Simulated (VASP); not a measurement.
# HgSe (zinc blende): computed properties

All values below come from LDA (Ceperley-Alder, Perdew-Zunger), VASP's LDA PAW potentials (set 64) (plane waves; VASP 6.6.1).

For HgSe, the space group is F-43m (216) and the cell is a = 6.080 Å, b = 6.080 Å, c = 6.080 Å, α = 90.00°, β = 90.00°, γ = 90.00°. The volume per atom is 28.09 Å³/atom. The band gap (over mesh and band path) comes out as none (metal, semimetal or under 0.01 eV). The Hill bulk modulus comes out as 579 kbar and the Hill shear modulus comes out as 14.7 GPa. The Poisson's ratio comes out as 0.383, the density is 8.26 g/cm³ and the optical Γ-point spectrum, without LO–TO splitting, is 134 (×3) cm⁻¹. The C11 comes out as 67.9 GPa and the C12 is 52.9 GPa. The C44 comes out as 23.0 GPa.

```
HgSe
1.0
    0.00000     3.04000     3.04000
    3.04000     0.00000     3.04000
    3.04000     3.04000     0.00000
Hg Se
1 1
Direct
  0.00000   0.00000   0.00000
  0.25000   0.25000   0.25000
```

Measured: a 6.085 Å at 293 K (the 6.080 Å used here was set, not computed, so their closeness is no test of LDA), as given by Cardona et al., (2009), arXiv:0908.2634; bulk modulus 50.0 GPa (computed value off by +15.8 %), shear modulus 14.8 GPa (computed value off by -0.5 %), as given by Cormac Toher et al., Physical Review Materials (2017), arXiv:1611.05714. The calculation is for a static lattice, while the measured bulk modulus and shear modulus hold thermal and zero-point effects, which are part of the difference. Finite-difference elastic constants of metals and semimetals can be sensitive to mesh and smearing, shear constants most of all. Unless said otherwise, spin-orbit coupling is left out, though it shifts the bands of the heavy elements here.

The compound is HgSe in the zinc blende structure. The cell was not relaxed at this level.
